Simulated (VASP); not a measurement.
Here is a VASP 6.6.1 calculation.

The input INCAR:

```
SYSTEM = CeMg6Mn
ALGO     = Normal         ! electronic algorithm
EDIFF    = 1E-7           ! SCF threshold, eV
ENCUT    = 520            ! plane-wave cutoff, eV
GGA      = PE             ! functional
ISIF     = 2              ! what is computed and relaxed
ISMEAR   = -1             ! smearing method
ISPIN    = 2              ! spin polarisation
LASPH    = .TRUE.         ! aspherical terms in the spheres
LCHARG   = .FALSE.        ! write CHGCAR
LMAXMIX  = 6              ! l up to which the mixer works
LORBIT   = 11             ! projections on sites
LREAL    = .FALSE.        ! projectors in reciprocal space
LWAVE    = .FALSE.        ! write WAVECAR
MAGMOM   = 1 4 0 0 0 0 0 0 ! initial moments
NBANDS   = 32             ! bands
NELM     = 120            ! most SCF steps
PREC     = Accurate       ! precision mode
SIGMA    = 0.05           ! smearing width, eV
```

The input KPOINTS:

```
k-points
0
G
  6 5 5
  0 0 0
```

The input POSCAR:

```
CeMg6Mn
1.0
    4.5995246900      0.0000000000      0.0000000000
    0.0000000000      3.1594079217      6.0821192295
    0.0000000000     -3.1594079217      6.0821192295
Ce Mn Mg
1 1 6
Direct
    0.4996400000      0.7063750000      0.7177000000
    0.0081910000      0.7898420000      0.7769960000
    0.4966290000      0.1534670000      0.1658100000
    0.5018780000      0.6891030000      0.1757360000
    0.5087660000      0.1789890000      0.6872670000
    0.0057100000      0.3152000000      0.3223390000
   -0.0007210000      0.8111090000      0.3422780000
   -0.0041470000      0.3350840000      0.8298160000
```

Potentials or basis: VASP PAW PBE potentials, release 64 (Ce, Mn_pv, Mg).

Command:

```bash
$ cat potpaw_PBE.64/Ce/POTCAR potpaw_PBE.64/Mn_pv/POTCAR potpaw_PBE.64/Mg/POTCAR > POTCAR
$ mpirun -np 1 vasp_std > vasp.out
```

(1) Predict the largest force.

(2) Estimate the site moments.

(3) Estimate the pressure.

(4) What does it give for the band gap on the k mesh?

Answers

(1) 0.312 eV/Å.

(2) Ce -0.56; Mn +1.97; Mg -0.00, -0.01 μB.

(3) 1.5 GPa.

(4) none (metal or under the smearing width).

Caveat: the magnetic or orbital state may not be the lowest; spin-orbit coupling is left out, which moves the levels of the heavy elements; without U or exact exchange the f levels are misplaced, which can close gaps and shift moments and volumes.

The PBE single point behind this (8 atoms in its input) took 28 min of wall time on one MPI rank of AMD EPYC 9R45 (Zen 5). The host was shared with other jobs.
